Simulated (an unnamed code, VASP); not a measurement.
# AgBr (Fm-3m) in two plane-wave programs, part 2 of 2

Aim: how closely do two programs agree when they are given the same cell, functional and k mesh? The cell is taken from a series of runs on this material, whose earlier steps may have relaxed, scaled, displaced or heated it; both programs get it as it stands.

VASP 6.6.1 and the unnamed code.

So far. Step 2 (unnamed code: single point, HSE06): The run ends at a pressure of 3.92 GPa.

### 3. VASP: single point, HSE06

Level of this step: HSE06; plane waves and PAW (Ag, Br) (VASP).

The same cell, functional, mesh and smearing now go to VASP, with its own data sets.

Lines of VASP's logs that name or quote its potential files are left out.

The run reads the wave functions of an earlier VASP run, which isn't shown here.

Input file INCAR:

```
SYSTEM = AgBr
PREC = Accurate
ENCUT = 400
EDIFF = 1E-06
NELM = 100
ISMEAR = -1
SIGMA = 0.01
LREAL = .FALSE.
ALGO = Normal
LHFCALC = .TRUE.
AEXX = 0.25
GGA = PE
HFSCREEN = 0.208
LASPH = .TRUE.
NBANDS = 15
PRECFOCK = Fast
LORBIT = 11
LWAVE = .FALSE.
LCHARG = .FALSE.
KPAR = 8
ISIF = 2
```

Input file POSCAR:

```
AgBr
1.0
    0.0000000000      2.8373030649      2.8373030649
    2.8373030649      0.0000000000      2.8373030649
    2.8373030649      2.8373030649      0.0000000000
Ag Br
1 1
Direct
    0.0000000000      0.0000000000      0.0000000000
    0.5000000000      0.5000000000      0.5000000000
```

Input file KPOINTS:

```
Automatic mesh
0
Gamma
6 6 6
0 0 0
```

Potentials, in the order of the species: Ag and Br (PBE family, release 64).

The run is started by

```sh
mpirun -np 8 vasp_std
```

Numbers of over 12 decimals in the logs are rounded to 6 here.

Log:

```text
[banner, memory and clock lines left out]
running    8 mpi-ranks, on    1 nodes
 distrk:  each k-point on    1 cores,    8 groups
 distr:  one band on    1 cores,    1 groups

 POSCAR found type information on POSCAR AgBr
 POSCAR found :  2 types and       2 ions
|                                                                             |
|           W    W    AA    RRRRR   N    N  II  N    N   GGGG   !!!           |
|           W    W   A  A   R    R  NN   N  II  NN   N  G    G  !!!           |
|           W    W  A    A  R    R  N N  N  II  N N  N  G       !!!           |
|           W WW W  AAAAAA  RRRRR   N  N N  II  N  N N  G  GGG   !            |
|           WW  WW  A    A  R   R   N   NN  II  N   NN  G    G                |
|           W    W  A    A  R    R  N    N  II  N    N   GGGG   !!!           |
|                                                                             |
|     For optimal performance we recommend to set                             |
|       NCORE = 2 up to number-of-cores-per-socket                            |
|     NCORE specifies how many cores store one orbital (NPAR=cpu/NCORE).      |
|     This setting can greatly improve the performance of VASP for DFT.       |
|     The default, NCORE=1 might be grossly inefficient on modern             |
|     multi-core architectures or massively parallel machines. Do your        |
|     Unfortunately you need to use the default for GW and RPA                |
|     calculations (for HF NCORE is supported but not extensively tested      |
|     yet).                                                                   |
|                                                                             |

 LDA part: xc-table for (Slater+PW92), standard interpolation
 found WAVECAR, reading the header
 POSCAR, INCAR and KPOINTS ok, starting setup
 FFT: planning ... GRIDC
 FFT: planning ... GRID_SOFT
 FFT: planning ... GRID
 reading WAVECAR
 the WAVECAR file was read successfully
 initial charge from wavefunction
 entering main loop
       N       E                     dE             d eps       ncg     rms          rms(c)
DAV:   1    -0.606240515025E+01   -0.60624E+01   -0.39009E-01   487   0.752E+00    0.134E+00
DAV:   2    -0.606024398943E+01    0.21612E-02   -0.63437E-02   494   0.315E+00    0.949E-01
DAV:   3    -0.605954774481E+01    0.69624E-03   -0.75565E-03   543   0.104E+00    0.590E-01
DAV:   4    -0.605955813580E+01   -0.10391E-04   -0.43154E-04   543   0.183E-01    0.349E-01
DAV:   5    -0.605953118257E+01    0.26953E-04   -0.37787E-05   529   0.672E-02    0.205E-01
DAV:   6    -0.605952855339E+01    0.26292E-05   -0.17662E-05   536   0.326E-02    0.124E-01
DAV:   7    -0.605952777664E+01    0.77674E-06   -0.15480E-06   424   0.113E-02
   1 F= -.60595278E+01 E0= -.60595278E+01  d E =-.132143E-12
```

From OUTCAR (step 3):

```text
ion  position               nearest neighbor table
   1  0.000  0.000  0.000-   2 2.84   2 2.84   2 2.84   2 2.84   2 2.84   2 2.84
   2  0.500  0.500  0.500-   1 2.84   1 2.84   1 2.84   1 2.84   1 2.84   1 2.84

  LATTYP: Found a face centered cubic cell.
 ALAT       =     5.6746061298

 Subroutine GETGRP returns: Found 48 space group operations
 (whereof 48 operations were pure point group operations)

The static configuration has the point symmetry O_h .

 Found     16 irreducible k-points:

   k-points           NKPTS =     16   k-points in BZ     NKDIM =    216   number of bands    NBANDS=     15

   dimension x,y,z NGX =    28 NGY =   28 NGZ =   28
   dimension x,y,z NGXF=    56 NGYF=   56 NGZF=   56

   ENCUT  =  400.0 eV  29.40 Ry    5.42 a.u.   6.54  6.54  6.54*2*pi/ulx,y,z

   NELECT =      18.0000    total number of electrons

 k-points in reciprocal lattice and weights: Automatic mesh
   0.00000000  0.00000000  0.00000000       0.005
   0.16666667  0.00000000  0.00000000       0.037
   0.33333333  0.00000000  0.00000000       0.037
   0.50000000  0.00000000  0.00000000       0.019
   0.16666667  0.16666667  0.00000000       0.028
   0.33333333  0.16666667  0.00000000       0.111
   0.50000000  0.16666667  0.00000000       0.111
  -0.33333333  0.16666667  0.00000000       0.111
  -0.16666667  0.16666667  0.00000000       0.056
[...]
-0.33333333  0.33333333  0.16666667       0.111
  -0.33333333  0.50000000  0.16666667       0.056

  exchange ACFDT corr.  =         0.00000000  see jH, gK, PRB 81, 115126

 average (electrostatic) potential at core
       1 -67.1117       2 -58.0306

 E-fermi :   3.4016

 k-point     1 :       0.0000    0.0000    0.0000
  band No.  band energies     occupation
    ...
      5      -0.3307      2.00000
      6      -0.3307      2.00000
      7       1.1619      2.00000
      8       1.1619      2.00000
      9       1.1619      2.00000
     10       5.1361      0.00000
     11      14.4372      0.00000
     12      14.4372      0.00000
     13      14.4372      0.00000
     14      15.5141      0.00000
    ...

 k-point     2 :       0.1667    0.0000    0.0000
  band No.  band energies     occupation
    ...
      5      -0.2535      2.00000
      6      -0.2535      2.00000
      7       0.5307      2.00000
      8       1.8204      2.00000
      9       1.8204      2.00000
     10       6.4657      0.00000
     11      12.5401      0.00000
     12      13.7708      0.00000
     13      13.7708      0.00000
     14      15.6706      0.00000
    ...

 k-point     3 :       0.3333    0.0000    0.0000
  band No.  band energies     occupation
    ...
      5      -0.0868      2.00000
      6      -0.0868      2.00000
      7       0.4371      2.00000
      8       2.7391      2.00000
      9       2.7391      2.00000
     10       7.9240      0.00000
     11      11.4725      0.00000
     12      11.9967      0.00000
     13      11.9967      0.00000
     14      16.0788      0.00000
    ...

  Total        1.0161658      1.0161658      1.0161658     -0.0000000     -0.0000000      0.0000000
  in kB       35.6392042     35.6392042     35.6392042     -0.0000000     -0.0000000      0.0000000
  external PRESSURE =      35.6392042 kB  Pullay stress =       0.0000000 kB

  energy-cutoff  :      400.00
  volume of cell :       45.68
      direct lattice vectors                 reciprocal lattice vectors
     0.000000000  2.837303065  2.837303065    -0.176223684  0.176223684  0.176223684
     2.837303065  0.000000000  2.837303065     0.176223684 -0.176223684  0.176223684
     2.837303065  2.837303065  0.000000000     0.176223684  0.176223684 -0.176223684

 POSITION                                       TOTAL-FORCE (eV/Angst)
 -----------------------------------------------------------------------------------
      0.00000      0.00000      0.00000        -0.000000      0.000000     -0.000000
      2.83730      2.83730      2.83730         0.000000     -0.000000      0.000000
 -----------------------------------------------------------------------------------
    total drift:                               -0.000003     -0.000004     -0.000004

  FREE ENERGIE OF THE ION-ELECTRON SYSTEM (eV)
  ---------------------------------------------------
  free  energy   TOTEN  =        -6.0595277766 eV

  energy  without entropy=       -6.0595277766  energy(sigma->0) =       -6.05952778

 total charge
# of ion       s       p       d       tot
------------------------------------------
    1        0.214   0.157   9.421   9.791
    2        1.608   3.264   0.025   4.897
--------------------------------------------------
tot          1.821   3.421   9.446  14.688

[... 3 further parts left out ...]
```

The run ends at a pressure of 3.56 GPa.

### 4. Side by side

Known differences besides the potentials themselves: exact exchange at q = 0 is treated differently, which shows on coarse meshes; VASP keeps PBE cores, the unnamed code makes them for the functional; the data sets hold 26 valence electrons in the unnamed code (on its PAW soft_1 files) and 18 in VASP; the cutoff is 420 eV in the unnamed code and 400 eV in VASP; VASP takes a coarser grid for exact exchange (PRECFOCK = Fast). Total energies have different zeros and are not compared.

Both answers:

```csv
quantity,unnamed code,VASP,difference
pressure (GPa),3.92,3.56,+0.35
gap on the k mesh (eV),2.010,1.992,+0.018
```

A gap on the mesh is an upper bound, since the band edges may lie between its points.

### 5. Results

| Quantity | Value |
| --- | --- |
| difference in gap on the k mesh (single point, HSE06) | 0.018 eV |

In words: The difference in gap on the k mesh is 0.018 eV (single point, HSE06), within the 0.08 eV picked in this series as the mark of a large difference. The data sets hold unlike numbers of valence electrons (26 in the unnamed code and 18 in VASP), so part of the differences may come from the potentials. Such differences can come from data sets, numerical settings and the points named under the comparisons, not from the functional's error against experiment.

[Lines on the potential files, build, host, timing and source positions are cut from VASP's logs without a mark.]

[Logs are printed without paths, hosts, clocks, repeated set-up lines and the standing remarks that a program may print on its own settings, such as how far it seeks lower states.]

[Hosts, paths, dates, database ids (printed as entryN), source tags and the programs' standing remarks are cut or masked in the printed files.]

[VASP runs that did not converge can be left out without a line of their own.]
